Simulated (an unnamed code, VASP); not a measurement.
# WSe2: VASP beside the unnamed code, part 2 of 2

One calculation is typed for both programs; each brings its own data sets. How far apart do they land? The two relaxations start from unlike cells of this crystal (the structure described is the unnamed code's start), so only their ends are compared.

VASP 6.6.1 and the unnamed code.

So far: Starting point; the unnamed code: relaxation of cell and atoms, BLYP.

## (3) VASP: relaxation of cell and atoms, BLYP

Level of this step: BLYP, no spin polarisation; plane waves and PAW (W, Se) (VASP).

Its own start cell and the same functional (in two slightly different forms), mesh and smearing now go to VASP, with its own data sets.

Lines of VASP's logs that name or quote its potential files are left out.

File INCAR:

```
SYSTEM = WSe2
PREC = Accurate
ENCUT = 600
EDIFF = 1E-07
NELM = 120
ISMEAR = 0
SIGMA = 0.02
LREAL = .FALSE.
ALGO = Normal
GGA = B5
ALDAX = 1
AGGAX = 1
AGGAC = 1
ALDAC = 0
NBANDS = 24
LASPH = .TRUE.
LORBIT = 11
LWAVE = .FALSE.
LCHARG = .FALSE.
ISIF = 3
IBRION = 2
NSW = 80
EDIFFG = -0.005
GGA_COMPAT = .FALSE.
NELMIN = 4
EFERMI = MIDGAP
KPAR = 2
```

File POSCAR:

```
WSe2
1.0
    3.4086636789      0.0000000000      0.0000000000
   -1.7043318395      2.9519898010      0.0000000000
    0.0000000000      0.0000000000     18.5514914714
W Se
2 4
Direct
    0.3333332163      0.6666664327      0.2500000000
    0.6666666082      0.3333332163      0.7500000000
    0.3333332163      0.6666664327      0.6595879059
    0.6666666082      0.3333332163      0.1595879059
    0.3333332163      0.6666664327      0.8404120941
    0.6666666082      0.3333332163      0.3404120941
```

File KPOINTS:

```
Automatic mesh
0
Gamma
9 9 2
0 0 0
```

Potentials, in the order of the species: W and Se (PBE family, release 64).

Run with:

```
> mpirun -np 2 vasp_std
```

Numbers of over 12 decimals in the logs are rounded to 6 here.

Log:

```text
[banner, memory and clock lines left out]
running    2 mpi-ranks, on    1 nodes
 distrk:  each k-point on    1 cores,    2 groups
 distr:  one band on    1 cores,    1 groups

 POSCAR found type information on POSCAR W Se
 POSCAR found :  2 types and       6 ions
|                                                                             |
|               ----> ADVICE to this user running VASP <----                  |
|                                                                             |
|     You enforced a specific xc type in the INCAR file but a different       |
|     [... a line on the potential file left out ...]
|     I HOPE YOU KNOW WHAT YOU ARE DOING!                                     |
|                                                                             |

 LDA part: xc-table for (Slater(with rela. corr.)+VWN5), standard interpolation
 POSCAR, INCAR and KPOINTS ok, starting setup
 FFT: planning ... GRIDC
 FFT: planning ... GRID_SOFT
 FFT: planning ... GRID
 WAVECAR not read
 entering main loop
       N       E                     dE             d eps       ncg     rms          rms(c)
DAV:   1     0.232002080810E+03    0.23200E+03   -0.15705E+04  1152   0.139E+03
DAV:   2    -0.184369962479E+02   -0.25044E+03   -0.24096E+03  1616   0.261E+02
DAV:   3    -0.400325015874E+02   -0.21596E+02   -0.21434E+02  1576   0.766E+01
DAV:   4    -0.405268497252E+02   -0.49435E+00   -0.49282E+00  1568   0.127E+01
DAV:   5    -0.405403492256E+02   -0.13500E-01   -0.13489E-01  1632   0.183E+00    0.285E+01
DAV:   6    -0.385164382021E+02    0.20239E+01   -0.14487E+01  1664   0.172E+01    0.101E+01
DAV:   7    -0.382558815641E+02    0.26056E+00   -0.60195E+00  1648   0.126E+01    0.848E+00
DAV:   8    -0.379896206535E+02    0.26626E+00   -0.79169E-01  1656   0.516E+00    0.682E-01
DAV:   9    -0.379886919707E+02    0.92868E-03   -0.77650E-02  1584   0.140E+00    0.434E-01
DAV:  10    -0.379880462218E+02    0.64575E-03   -0.50406E-03  1504   0.395E-01    0.275E-01
DAV:  11    -0.379881483369E+02   -0.10212E-03   -0.80042E-04  1520   0.157E-01    0.120E-01
DAV:  12    -0.379881509243E+02   -0.25875E-05   -0.41018E-04  1456   0.964E-02    0.239E-02
DAV:  13    -0.379881581766E+02   -0.72522E-05   -0.91747E-05  1552   0.444E-02    0.163E-02
DAV:  14    -0.379881584457E+02   -0.26919E-06   -0.95854E-06  1552   0.193E-02    0.126E-02
DAV:  15    -0.379881578311E+02    0.61460E-06   -0.28627E-06  1448   0.807E-03    0.544E-03
DAV:  16    -0.379881577827E+02    0.48420E-07   -0.69368E-07  1544   0.449E-03
   1 F= -.37988158E+02 E0= -.37988158E+02  d E =-.379882E+02
[... from here on, the cycles between the ionic steps are left out ...]
   2 F= -.37988167E+02 E0= -.37988167E+02  d E =-.888729E-05
   3 F= -.37988169E+02 E0= -.37988169E+02  d E =-.111057E-04
  31 F= -.37992498E+02 E0= -.37992498E+02  d E =-.119836E-03
  32 F= -.37992571E+02 E0= -.37992571E+02  d E =-.192733E-03
  33 F= -.37992442E+02 E0= -.37992442E+02  d E =-.641303E-04
  34 F= -.37992574E+02 E0= -.37992574E+02  d E =-.195381E-03
  35 F= -.37992591E+02 E0= -.37992591E+02  d E =-.171339E-04
 trial-energy change:   -0.000017  1 .order   -0.000018   -0.000023   -0.000014
 step:   0.6883(harm=  0.6883)  dis= 0.00127  next Energy=   -37.992604 (dE=-0.304E-04)
 bond charge predicted
       N       E                     dE             d eps       ncg     rms          rms(c)
DAV:   1    -0.379927422044E+02   -0.15137E-03   -0.10507E-02  1152   0.479E-01    0.710E-02
DAV:   2    -0.379927245720E+02    0.17632E-04   -0.83345E-04  1280   0.175E-01    0.341E-02
DAV:   3    -0.379927762895E+02   -0.51718E-04   -0.13176E-04  1496   0.600E-02    0.180E-02
DAV:   4    -0.379927986302E+02   -0.22341E-04   -0.10829E-04  1160   0.553E-02    0.706E-03
DAV:   5    -0.379926163287E+02    0.18230E-03   -0.48844E-04  1296   0.977E-02    0.566E-03
DAV:   6    -0.379926227528E+02   -0.64241E-05   -0.65469E-05  1160   0.432E-02    0.287E-03
DAV:   7    -0.379926011661E+02    0.21587E-04   -0.62875E-05  1152   0.482E-02    0.116E-03
DAV:   8    -0.379925996734E+02    0.14927E-05   -0.12090E-05  1432   0.173E-02    0.121E-03
DAV:   9    -0.379926001251E+02   -0.45167E-06   -0.88396E-06  1168   0.187E-02    0.615E-04
DAV:  10    -0.379926013042E+02   -0.11791E-05   -0.36084E-07  1296   0.413E-03    0.352E-04
DAV:  11    -0.379926006227E+02    0.68154E-06   -0.30804E-06  1168   0.976E-03    0.129E-04
DAV:  12    -0.379926001873E+02    0.43537E-06   -0.18491E-06  1120   0.104E-02    0.810E-05
DAV:  13    -0.379926001948E+02   -0.74881E-08   -0.30058E-07  1040   0.325E-03
  36 F= -.37992600E+02 E0= -.37992600E+02  d E =-.264790E-04
 curvature:  -3.19 expect dE=-0.108E-04 dE for cont linesearch -0.269E-08
 trial: gam= 0.02437 g(F)=  0.889E-08 g(S)=  0.337E-05 ort = 0.832E-06 (trialstep = 0.342E+00)
 search vector abs. value=  0.391E-05
 reached required accuracy - stopping structural energy minimisation
```

From OUTCAR (step 3):

```text
ion  position               nearest neighbor table
   1  0.333  0.667  0.250-   4 2.59   6 2.59   4 2.59   6 2.59   4 2.59   6 2.59
   2  0.667  0.333  0.750-   3 2.59   5 2.59   3 2.59   5 2.59   3 2.59   5 2.59
   3  0.333  0.667  0.660-   2 2.59   2 2.59   2 2.59
   4  0.667  0.333  0.160-   1 2.59   1 2.59   1 2.59
   5  0.333  0.667  0.840-   2 2.59   2 2.59   2 2.59
   6  0.667  0.333  0.340-   1 2.59   1 2.59   1 2.59

  LATTYP: Found a hexagonal cell.
 ALAT       =     3.4086636789
 C/A-ratio  =     5.4424528845

 Subroutine GETGRP returns: Found 24 space group operations
 (whereof 12 operations were pure point group operations)

The static configuration has the point symmetry D_3d.
 The point group associated with its full space group is D_6h.

 Found     24 irreducible k-points:

   k-points           NKPTS =     24   k-points in BZ     NKDIM =     24   number of bands    NBANDS=     24

   dimension x,y,z NGX =    28 NGY =   28 NGZ =  150
   dimension x,y,z NGXF=    56 NGYF=   56 NGZF=  300

   ENCUT  =  600.0 eV  44.10 Ry    6.64 a.u.   6.81  6.81 37.05*2*pi/ulx,y,z

   NELECT =      36.0000    total number of electrons

 k-points in reciprocal lattice and weights: Automatic mesh
   0.00000000  0.00000000  0.00000000       0.006
   0.11111111 -0.00000000  0.00000000       0.037
   0.22222222  0.00000000  0.00000000       0.037
   0.33333333 -0.00000000  0.00000000       0.037
   0.44444444  0.00000000  0.00000000       0.037
   0.11111111  0.11111111  0.00000000       0.037
   0.22222222  0.11111111  0.00000000       0.074
   0.33333333  0.11111111  0.00000000       0.074
   0.44444444  0.11111111  0.00000000       0.037
[...]
0.33333333  0.22222222  0.50000000       0.074
   0.33333333  0.33333333  0.50000000       0.012

 average (electrostatic) potential at core
       1 -45.1190       2 -45.1190       3 -57.2131       4 -57.2131       5 -57.2131
       6 -57.2131

 E-fermi :   1.7548

 k-point     1 :       0.0000    0.0000    0.0000
  band No.  band energies     occupation
    ...
     14      -0.2181      2.00000
     15      -0.2181      2.00000
     16      -0.2181      2.00000
     17       0.9793      2.00000
     18       1.0085      2.00000
     19       3.7872      0.00000
     20       3.7872      0.00000
     21       3.7872      0.00000
     22       3.7872      0.00000
     23       3.9230      0.00000
    ...

 k-point     2 :       0.1111   -0.0000    0.0000
  band No.  band energies     occupation
    ...
     14      -0.4738      2.00000
     15      -0.0680      2.00000
     16      -0.0532      2.00000
     17       0.8881      2.00000
     18       0.9066      2.00000
     19       3.3765      0.00000
     20       3.4283      0.00000
     21       3.4853      0.00000
     22       3.5034      0.00000
     23       3.7308      0.00000
    ...

 k-point     3 :       0.2222    0.0000    0.0000
  band No.  band energies     occupation
    ...
     14      -0.6844      2.00000
     15      -0.2795      2.00000
     16      -0.2665      2.00000
     17       0.4927      2.00000
     18       0.4965      2.00000
     19       3.0005      0.00000
     20       3.0523      0.00000
     21       3.3571      0.00000
     22       3.3573      0.00000
     23       3.5206      0.00000
    ...

  Total        0.0140171      0.0140172      0.0051654     -0.0000000      0.0000000     -0.0000000
  in kB        0.1080235      0.1080236      0.0398070     -0.0000000      0.0000000     -0.0000000
  external PRESSURE =       0.0852847 kB  Pullay stress =       0.0000000 kB

  energy-cutoff  :      600.00
  volume of cell :      207.90
      direct lattice vectors                 reciprocal lattice vectors
     3.409055304 -0.000000000 -0.000000000     0.293336397  0.169357821 -0.000000000
    -1.704527652  2.952328959  0.000000000     0.000000000  0.338715642 -0.000000000
     0.000000000  0.000000000 20.656323939     0.000000000 -0.000000000  0.048411324

 POSITION                                       TOTAL-FORCE (eV/Angst)
 -----------------------------------------------------------------------------------
     -0.00000      1.96822      5.16408         0.000000     -0.000000      0.000000
      1.70453      0.98411     15.49224         0.000000      0.000000      0.000000
     -0.00000      1.96822     13.81518        -0.000000      0.000000     -0.000215
      1.70453      0.98411      3.48702        -0.000000     -0.000000     -0.000215
     -0.00000      1.96822     17.16931         0.000000      0.000000      0.000215
      1.70453      0.98411      6.84115        -0.000000     -0.000000      0.000215
 -----------------------------------------------------------------------------------
    total drift:                                0.000000      0.000807      0.000000

  FREE ENERGIE OF THE ION-ELECTRON SYSTEM (eV)
  ---------------------------------------------------
  free  energy   TOTEN  =       -37.9926001948 eV

  energy  without entropy=      -37.9926001948  energy(sigma->0) =      -37.99260019

 reached required accuracy - stopping structural energy minimisation

 total charge
# of ion       s       p       d       tot
------------------------------------------
    1        0.504   0.534   4.134   5.172
    2        0.504   0.534   4.134   5.172
    3        1.484   2.342   0.057   3.883
    4        1.484   2.342   0.057   3.883
    5        1.484   2.342   0.057   3.883
    6        1.484   2.342   0.057   3.883
--------------------------------------------------
tot          6.945  10.434   8.495  25.875

[... 3 further parts left out ...]
```

CONTCAR:

```
WSe2
   1.00000000000000
     3.4090553043993936   -0.0000000000000011   -0.0000000000000000
    -1.7045276522496999    2.9523289587211834    0.0000000000000000
     0.0000000000000000    0.0000000000000000   20.6563239387132427
  W               Se
     2     4
Direct
     0.3333332162999980    0.6666664326999978    0.2500000000000000
     0.6666666082000035    0.3333332162999980    0.7500000000000000
     0.3333332162999980    0.6666664326999978    0.6688110472197375
     0.6666666082000035    0.3333332162999980    0.1688110472197378
     0.3333332162999980    0.6666664326999978    0.8311889527802625
     0.6666666082000035    0.3333332162999980    0.3311889527802622
```

This run has no spin polarisation, so a moment on W, if there is one, isn't seen. The gap is read on the k-mesh alone, so it is an upper bound where the band edges lie off the mesh. The PAW data sets were made with PBE, which is usual practice but a small mismatch for other functionals. After so large a change of volume the plane waves of the start cell no longer fit, so the final stress carries a basis-set error. The data set W keeps the semicore shell frozen, which is cheaper and a little less accurate. The run keeps the 24 symmetry operations of its start, so it cannot find a distortion of lower symmetry.

## (4) Comparison

Known differences besides the potentials themselves: the data sets hold 92 valence electrons in the unnamed code (on its default PAW (the set named soft_2) files) and 36 in VASP; the cutoff is 420 eV in the unnamed code and 600 eV in VASP; the unnamed code makes its cores anew for this functional, VASP keeps those of its PBE data sets; VASP's log shows a relativistic correction to its local exchange, the unnamed code's none; the unnamed code adds a Pulay correction to the stress that steers its cell, VASP none. Total energies have different zeros and are not compared.

Both answers:

```
                                         quantity  unnamed   VASP  difference
                                      volume (Å³)  210.49  207.90     +1.24 %
edge a after relaxation, in the typed setting (Å)   3.409   3.409     -0.01 %
edge c after relaxation, in the typed setting (Å)  20.916  20.656     +1.26 %
```

## (5) What came out

```
difference in edge c after relaxation, in the typed setting (relaxation of cell and atoms, BLYP) : 1.3 %
```

What this shows: The difference in edge c after relaxation, in the typed setting is 1.3 % (relaxation of cell and atoms, BLYP), at about the 1.2 % picked in this series as the mark of a large difference, as far as the stopping tolerances let one tell. The data sets hold unlike numbers of valence electrons (92 in the unnamed code and 36 in VASP), so part of the differences may come from the potentials. What causes the difference of the relaxation of cell and atoms, BLYP pair stays open here. 1 further pair of this series is not shown here. Such differences can come from data sets, numerical settings and the points named under the comparisons, not from the functional's error against experiment.

[Lines on the potential files, build, host, timing and source positions are cut from VASP's logs without a mark.]

[Logs are printed without paths, hosts, clocks, repeated set-up lines and the standing remarks that a program may print on its own settings, such as how far it seeks lower states.]

[Hosts, paths, dates, database ids (printed as entryN), source tags and the programs' standing remarks are cut or masked in the printed files.]

[VASP runs that did not converge can be left out without a line of their own.]
